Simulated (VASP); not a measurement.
**H2CClF: interstitial H from one void to a neighbouring one**

Aim: the barrier for one hop in H2CClF: interstitial H from one void to a neighbouring one. The start is a cell from a database of measured crystal structures.

Calculated with VASP 6.6.1; LDA; plane waves and PAW (Cl, F, C, H), in the first sound run; inputs show where later runs differ.

Report form: the programs' logs are mostly left out.

## (1) The host crystal

Symmetry: P2_1, No. 4, monoclinic system. Conventional cell: a = 5.021 Å, b = 4.148 Å, c = 6.768 Å, α = 90.00°, β = 108.21°, γ = 90.00°. Cl has 1 C at 1.79 Å nearest. Nearest to F lie 1 C at 1.37 Å. Nearest to C lie 2 H at 1.08 to 1.10 Å and 1 F at 1.37 Å and 1 Cl at 1.79 Å. H has 1 C at 1.08 Å nearest. Nearest to H lie 1 C at 1.10 Å. Farther neighbours and most contacts between anions are not listed.

## (2) Relax the host

The later steps need the crystal at this functional's own lattice; a raised cutoff keeps the stress reliable while the cell changes.

INCAR reads:

```
SYSTEM = H2CClF
PREC = Normal
ENCUT = 520
EDIFF = 1E-05
NELM = 120
ISMEAR = 0
SIGMA = 0.1
LREAL = Auto
ALGO = Fast
GGA = CA
NBANDS = 30
LORBIT = 11
LWAVE = .FALSE.
LCHARG = .FALSE.
KPAR = 3
LASPH = .TRUE.
IBRION = 2
NSW = 40
ISIF = 3
EDIFFG = -0.03
POTIM = 0.4
```

POSCAR reads:

```
H2CClF
1.0
    5.0206000000      0.0000000000      0.0000000000
    0.0000000000      4.1477000000      0.0000000000
   -2.1143188253      0.0000000000      6.4288463713
Cl F C H
2 2 2 4
Direct
    0.8301000000      0.5061000000      0.6339000000
    0.1699000000      0.0061000000      0.3661000000
    0.7372000000      0.4575000000      0.9860000000
    0.2628000000      0.9575000000      0.0140000000
    0.6494000000      0.6398000000      0.8084000000
    0.3506000000      0.1398000000      0.1916000000
    0.4280000000      0.6060000000      0.7350000000
    0.5720000000      0.1060000000      0.2650000000
    0.7080000000      0.8911000000      0.8500000000
    0.2920000000      0.3911000000      0.1500000000
```

KPOINTS reads:

```
Automatic mesh
0
Gamma
3 4 3
0 0 0
```

Potentials, in the order of the species: Cl, F, C and H (LDA family, release 64).

Run with:

```bash
> mpirun -np 3 vasp_std
```

Wall time 3.2 min (3 MPI ranks of Intel Xeon Platinum 8488C (Sapphire Rapids), shared host); peak memory 0.51 GiB.

The gap is read on the k-mesh alone, so it is an upper bound where the band edges lie off the mesh. After so large a change of volume the plane waves of the start cell no longer fit, so the final stress carries a basis-set error. The run keeps the 2 symmetry operations of its start, so it cannot find a distortion of lower symmetry.

Step by step (22 of 33):

```csv
step,energy less that of the first step (eV),largest force (eV/Å),pressure (GPa),volume (Å³)
1,0.0000,1.1024,-0.90,133.87
3,-0.0388,0.3203,-1.09,133.41
4,-0.0515,0.3984,-1.15,132.00
6,-0.0671,0.2856,-0.86,130.40
7,-0.0831,0.4277,-0.42,127.46
9,-0.0861,0.6408,-0.01,125.52
10,-0.0932,0.5790,-0.01,124.82
12,-0.1314,0.3203,0.32,118.62
13,-0.1334,0.4616,0.43,116.87
15,-0.1495,0.2394,-0.59,114.79
16,-0.1546,0.1723,-0.36,114.29
18,-0.1610,0.0922,0.12,113.00
19,-0.1610,0.0885,0.12,113.01
21,-0.1630,0.0807,-0.06,112.77
22,-0.1636,0.0516,0.05,112.69
24,-0.1641,0.0452,0.09,112.65
25,-0.1643,0.0578,0.12,112.62
27,-0.1647,0.0777,-0.01,112.69
28,-0.1651,0.0417,-0.03,112.72
30,-0.1658,0.0616,-0.07,112.79
31,-0.1660,0.0329,-0.05,112.79
33,-0.1661,0.0211,-0.04,112.78
```

```csv
cell as run,before,after,change
a (Å),5.021,4.744,-5.5 %
b (Å),4.148,3.877,-6.5 %
c (Å),6.768,6.494,-4.0 %
β (°),108.21,109.24,+1.0 %
volume (Å³/atom),13.39,11.28,-15.8 %
```

The atoms that moved most (Å, as changes of fractional coordinates times the final cell):

```csv
atom,dx,dy,dz,length
H7,-0.079,-0.007,-0.029,0.084
H8,0.079,-0.007,0.029,0.084
H9,0.027,0.078,0.012,0.084
H10,-0.027,0.078,-0.012,0.084
F3,0.023,-0.055,0.057,0.083
F4,-0.023,-0.055,-0.057,0.083
Cl1,0.026,-0.022,-0.041,0.053
Cl2,-0.026,-0.022,0.041,0.053
```

The relaxed structure:

```cif
data_structure
_symmetry_space_group_name_H-M 'P 1'
_symmetry_Int_Tables_number 1
_cell_length_a 4.7441
_cell_length_b 3.8769
_cell_length_c 6.4944
_cell_angle_alpha 90.000
_cell_angle_beta 109.237
_cell_angle_gamma 90.000
_cell_volume 112.78
loop_
_atom_site_label
_atom_site_type_symbol
_atom_site_fract_x
_atom_site_fract_y
_atom_site_fract_z
_atom_site_occupancy
Cl1 Cl 0.83270 0.50032 0.62729 1
Cl2 Cl 0.16730 0.00032 0.37271 1
F3 F 0.74609 0.44339 0.99541 1
F4 F 0.25391 0.94339 0.00459 1
C5 C 0.65120 0.64119 0.80855 1
C6 C 0.34880 0.14119 0.19145 1
H7 H 0.40924 0.60428 0.73007 1
H8 H 0.59076 0.10428 0.26993 1
H9 H 0.71450 0.91132 0.85197 1
H10 H 0.28550 0.41132 0.14803 1
```

A gap read on the k-mesh alone can miss the band edges.

This step gave:

| Property | Result |
| --- | --- |
| electronic cycles | 182 |
| electrons | 40 |
| free energy (TOTEN) | -49.06 eV |
| Fermi energy | -0.365 eV |
| labelled metallic, from the levels on this mesh | no |
| gap on the k-mesh | 6.074 eV |
| least direct gap on the k-mesh | 6.196 eV |

The run ended after 33 ionic steps, 0.166 eV below its first step, once forces and stress met EDIFFG = -0.03.

An edge changed by 7 % against the database cell.

## (3) Relax the host again, on a new basis

The volume changed by more than 5 %, so the plane waves of the start no longer fit; a second relaxation removes that error.

Edit INCAR of step 2 so:

```diff
@@ -17,3 +17,3 @@
 IBRION = 2
-NSW = 40
+NSW = 30
 ISIF = 3
```

POSCAR reads:

```
H2CClF
1.0
    4.7437761552      0.0000000000     -0.0547400515
    0.0000000000      3.8769136772      0.0000000000
   -2.0688444993      0.0000000000      6.1560845606
Cl F C H
2 2 2 4
Direct
    0.8326972398      0.5003189742      0.6272891855
    0.1673027602      0.0003189742      0.3727108145
    0.7460911404      0.4433870729      0.9954074016
    0.2539088596      0.9433870729      0.0045925984
    0.6512024867      0.6411936868      0.8085498972
    0.3487975133      0.1411936868      0.1914501028
    0.4092381445      0.6042756992      0.7300736148
    0.5907618555      0.1042756992      0.2699263852
    0.7144971387      0.9113245670      0.8519671656
    0.2855028613      0.4113245670      0.1480328344
```

KPOINTS reads:

```
Automatic mesh
0
Gamma
4 4 3
0 0 0
```

Run with:

```bash
> mpirun -np 3 vasp_std
```

It took 16 s on 3 MPI ranks; peak memory 0.47 GiB; 45 s of CPU time.

Little changed from the start: no atom moved by 0.005 Å and no cell edge by 0.1 %.

Numbers from this step:

```
electronic cycles              : 13
free energy (TOTEN)            : -49.03 eV
Fermi energy                   : -0.2208 eV
gap on the k-mesh              : 5.917 eV
least direct gap on the k-mesh : 6.023 eV
```

The start already met the threshold, so nothing moved.

## (4) Relax the start

This step: LDA, spin-polarised, with small moments to start from; plane waves and PAW (Cl, F, C, H) (VASP 6.6.1).

System of this step: H9C4Cl4F4. The cell holds 21 atoms: 4 Cl, 4 F, 4 C and 9 H. Cell: a = 6.127 Å, b = 6.127 Å, c = 6.494 Å, α = 75.2°, β = 104.8°, γ = 101.5°. It derives from H2CClF. Nearest the centre at fractional (0.125, 0.125, 0.500): H21 at 1.44 Å, Cl3 at 1.62 Å, Cl2 at 1.67 Å, H16 at 2.11 Å, H13 at 2.42 Å, C11 at 3.06 Å, C12 at 3.07 Å, H19 at 3.08 Å.

A path needs two true minima; the start is relaxed with symmetry off.

INCAR reads:

```
SYSTEM = H9C4Cl4F4
PREC = Normal
ENCUT = 400
EDIFF = 1E-05
NELM = 120
ISMEAR = 0
SIGMA = 0.05
LREAL = Auto
ALGO = Fast
GGA = CA
NBANDS = 74
ISPIN = 2
MAGMOM = 0 0.6 0.6 0 0 0 0 0 0 0 0 0 0 0 0 0 0 0 0 0 0.6
LORBIT = 11
LWAVE = .FALSE.
LCHARG = .FALSE.
NCORE = 3
LASPH = .TRUE.
IBRION = 2
NSW = 60
ISIF = 2
EDIFFG = -0.05
POTIM = 0.4
MAXMIX = 40
ISYM = 0
```

POSCAR reads:

```
H9C4Cl4F4
1.0
    4.7437761552      3.8769136772     -0.0547400515
   -4.7437761552      3.8769136772      0.0547400515
   -2.0688444993      0.0000000000      6.1560845606
Cl F C H
4 4 4 9
Direct
    0.6695937056      0.8349637851      0.6283799010
    0.1664030308      0.3385864413      0.6286959765
    0.0844327498      0.9188840632      0.3738796467
    0.5848954489      0.4155701483      0.3745049701
    0.5924175145      0.8501291478      0.9938072692
    0.0959008695      0.3476911195      0.9944761015
    0.5963356629      0.3457246213      0.0045897266
    0.1021185714      0.8479442436      0.0078656233
    0.6354638751      0.9959848785      0.8078778489
    0.1460102561      0.4962855600      0.8092427961
    0.2463405741      0.8891164837      0.1902982621
    0.7514582307      0.3930716304      0.1936895416
    0.5015372667      0.0942364367      0.7306004507
    0.0033359193      0.5946081865      0.7278493969
    0.3448595622      0.7545424064      0.2696031697
    0.8474525614      0.2570067180      0.2682787256
    0.8166941965      0.0992276715      0.8530359473
    0.3127098710      0.6023891019      0.8503009417
    0.3481600454      0.0576354460      0.1510484256
    0.8449270255      0.5599555673      0.1470083068
    0.0001195993      0.0012876610      0.6634653295
```

KPOINTS reads:

```
Automatic mesh
0
Gamma
2 2 2
0 0 0
```

Run with:

```bash
> mpirun -np 3 vasp_std
```

The job ended after 14 min (3 MPI ranks; peak memory 0.47 GiB; 42 min of CPU time).

Relaxation path (22 of 48):

```csv
step,energy less that of the first step (eV),largest force (eV/Å)
1,0.0000,3.3762
3,-0.2557,0.6602
5,-0.2931,0.5570
8,-0.3560,0.6588
10,-0.3757,0.5126
12,-0.3955,0.4450
14,-0.4179,0.2257
17,-0.4305,0.3248
19,-0.4378,0.1938
21,-0.4467,0.2422
23,-0.4475,0.3115
26,-0.4608,0.1008
28,-0.4640,0.1203
30,-0.4655,0.1952
32,-0.4687,0.1553
35,-0.4713,0.0886
37,-0.4729,0.1032
39,-0.4741,0.1464
41,-0.4765,0.1119
44,-0.4792,0.1650
46,-0.4805,0.0649
48,-0.4811,0.0472
```

The atoms that moved most (Å):

```csv
atom,dx,dy,dz,length
H21,0.182,-0.116,-0.173,0.277
Cl2,-0.059,0.219,-0.104,0.249
Cl1,-0.063,-0.219,0.073,0.240
Cl3,0.009,0.179,0.081,0.196
F8,-0.055,-0.126,0.057,0.149
H18,-0.102,0.021,0.088,0.136
F5,-0.022,0.080,0.102,0.131
H19,0.073,0.007,-0.107,0.130
```

The relaxed structure:

```xyz
21
Lattice="4.7438 3.8769 -0.0547 -4.7438 3.8769 0.0547 -2.0688 0.0000 6.1561" Properties=species:S:1:pos:R:3 pbc="T T T"
Cl   -2.1478    5.6138    3.9504
Cl   -2.1766    2.1763    3.7759
Cl   -4.7233    4.0684    2.4279
Cl    0.0807    3.8875    2.3247
F    -3.3002    5.6729    6.2336
F    -3.2178    1.6802    6.0643
F     1.2039    3.6552    0.0317
F    -3.6093    3.5569    0.1467
C    -3.3611    6.3098    5.0137
C    -3.3894    2.5328    4.9948
C    -3.4617    4.4226    1.2115
C     1.2951    4.4264    1.1723
H     0.3905    2.2576    4.5121
H    -4.3868    2.3656    4.5533
H    -2.4829    4.2412    1.6852
H     2.2919    4.2788    1.6213
H     1.6288    3.4979    5.0989
H    -3.2349    3.5691    5.3380
H     1.1388    1.5800    0.8071
H     1.0819    5.4756    0.9111
H    -1.1960   -0.1105    3.9111
```

Numbers from this step:

| Property | Result |
| --- | --- |
| electronic cycles | 278 |
| electrons | 81 |
| free energy (TOTEN) | -99.0371 eV |
| Fermi energy | 1.824 eV |
| moment of the cell, from the last line of the log | 1 μB |
| gap on the k-mesh | 1.177 eV |
| least direct gap on the k-mesh | 1.580 eV |

Spin moment in the PAW sphere by atom:

```csv
atom,spin moment in the PAW sphere (μB)
Cl1,0.065
Cl2,0.035
Cl3,0.018
Cl4,0.000
F5,0.001
F6,0.002
F7,0.000
F8,0.019
C9,0.001
C10,0.003
C11,0.070
C12,0.000
H13,0.000
H14,0.001
H15,0.000
H16,0.000
H17,0.000
H18,0.001
H19,0.001
H20,0.000
H21,0.301
```

The run ended after 48 ionic steps, 0.481 eV below its first step, once the forces on the free atoms met EDIFFG = -0.05.

## (5) Relax the end

The end state is relaxed in the same way, so that both ends share their errors.

INCAR is that of step 4.

POSCAR reads:

```
H9C4Cl4F4
1.0
    4.7437761552      3.8769136772     -0.0547400515
   -4.7437761552      3.8769136772      0.0547400515
   -2.0688444993      0.0000000000      6.1560845606
Cl F C H
4 4 4 9
Direct
    0.6643475031      0.8370010764      0.6257252213
    0.1677929709      0.3364441691      0.6219205846
    0.0872964322      0.9193401806      0.3717500147
    0.5842155606      0.4199840459      0.3735069066
    0.5946907070      0.8469154868      0.9906082182
    0.0939077457      0.3471794144      0.9979319537
    0.5940011827      0.3409727586      0.0007019019
    0.1018162996      0.8450775060      0.0025377279
    0.6476782921      0.9958139940      0.8100775426
    0.1486465491      0.4938702810      0.8082735953
    0.2455701818      0.9010698104      0.1840992760
    0.7437735967      0.3975903292      0.1867961571
    0.5063947004      0.0945212075      0.7328989748
    0.0090839658      0.5986437228      0.7340441053
    0.3449933647      0.7547647145      0.2650018979
    0.8504525795      0.2532489919      0.2677466429
    0.8133284497      0.0970086755      0.8547518279
    0.3125099151      0.5988855826      0.8496378649
    0.3472142778      0.0587768367      0.1502222825
    0.8459520267      0.5575070773      0.1400466649
    0.2571655839      0.2559783653      0.3300920672
```

KPOINTS is that of step 4.

Run with:

```bash
> mpirun -np 3 vasp_std
```

Elapsed: 12 min, on 3 MPI ranks; peak memory 0.46 GiB.

Step by step (22 of 44):

```csv
step,energy less that of the first step (eV),largest force (eV/Å)
1,0.0000,3.0105
3,-0.1661,0.7842
5,-0.2231,0.5691
7,-0.2694,0.8969
9,-0.3032,0.4475
11,-0.3325,0.7821
13,-0.3514,0.4191
15,-0.3536,0.5123
17,-0.3783,0.4650
19,-0.3864,0.2428
21,-0.3928,0.1721
24,-0.3978,0.0678
26,-0.3996,0.0766
28,-0.4008,0.2265
30,-0.4016,0.1543
32,-0.4059,0.1884
34,-0.4096,0.1055
36,-0.4114,0.1978
38,-0.4142,0.1682
40,-0.4169,0.1488
42,-0.4178,0.0766
44,-0.4186,0.0493
```

The atoms that moved most (Å):

```csv
atom,dx,dy,dz,length
H21,-0.202,-0.139,0.179,0.304
Cl4,0.112,0.239,0.090,0.279
Cl3,0.061,-0.232,-0.080,0.252
Cl2,0.003,0.181,-0.066,0.193
F6,0.049,-0.097,-0.115,0.158
H18,-0.068,-0.015,0.105,0.126
F7,-0.055,-0.018,0.104,0.119
H20,0.085,0.062,-0.052,0.117
```

The relaxed structure:

```xyz
21
Lattice="4.7438 3.8769 -0.0547 -4.7438 3.8769 0.0547 -2.0688 0.0000 6.1561" Properties=species:S:1:pos:R:3 pbc="T T T"
Cl   -2.1353    5.8226    3.8308
Cl   -2.0833    2.1360    3.7719
Cl   -4.6551    3.6710    2.2543
Cl    0.1188    4.1324    2.3802
F    -3.2748    5.5929    6.1158
F    -3.2173    1.6134    6.0422
F     1.1435    3.6065    0.0941
F    -3.5053    3.7426   -0.0280
C    -3.3578    6.3651    4.9751
C    -3.3450    2.4925    4.9877
C    -3.4455    4.3770    1.1928
C     1.3213    4.4727    1.1510
H     0.3918    2.3430    4.4645
H    -4.3227    2.3338    4.5055
H    -2.4517    4.2085    1.6416
H     2.3208    4.3118    1.5870
H     1.6021    3.5361    5.1842
H    -3.1838    3.5186    5.3513
H     1.0506    1.5652    0.9990
H     1.1636    5.5029    0.7946
H    -0.8794    1.8502    2.2107
```

This step gave:

```yaml
electronic_cycles: 304
free_energy_toten: -99.0374 eV
fermi_energy: 1.816 eV
gap_on_the_k_mesh: 1.211 eV
least_direct_gap_on_the_k_mesh: 1.615 eV
```

Spin moment in the PAW sphere by atom:

```csv
atom,spin moment in the PAW sphere (μB)
Cl1,0.000
Cl2,0.018
Cl3,0.061
Cl4,0.036
F5,0.000
F6,0.020
F7,0.002
F8,0.001
C9,0.000
C10,0.068
C11,0.001
C12,0.003
H13,0.000
H14,0.000
H15,0.000
H16,0.001
H17,0.000
H18,0.001
H19,0.000
H20,0.001
H21,0.304
```

The run ended after 44 ionic steps, 0.419 eV below its first step, once the forces on the free atoms met EDIFFG = -0.05.

(Part 1 of 2 ends here.)

[Lines on the potential files, build, host, timing and source positions are cut from VASP's logs without a mark.]

[Logs are printed without paths, hosts, clocks, repeated set-up lines and the standing remarks that a program may print on its own settings, such as how far it seeks lower states.]

[Hosts, paths, dates, database ids (printed as entryN), source tags and the programs' standing remarks are cut or masked in the printed files.]

[Runs that stopped without an error message from VASP are left out.]
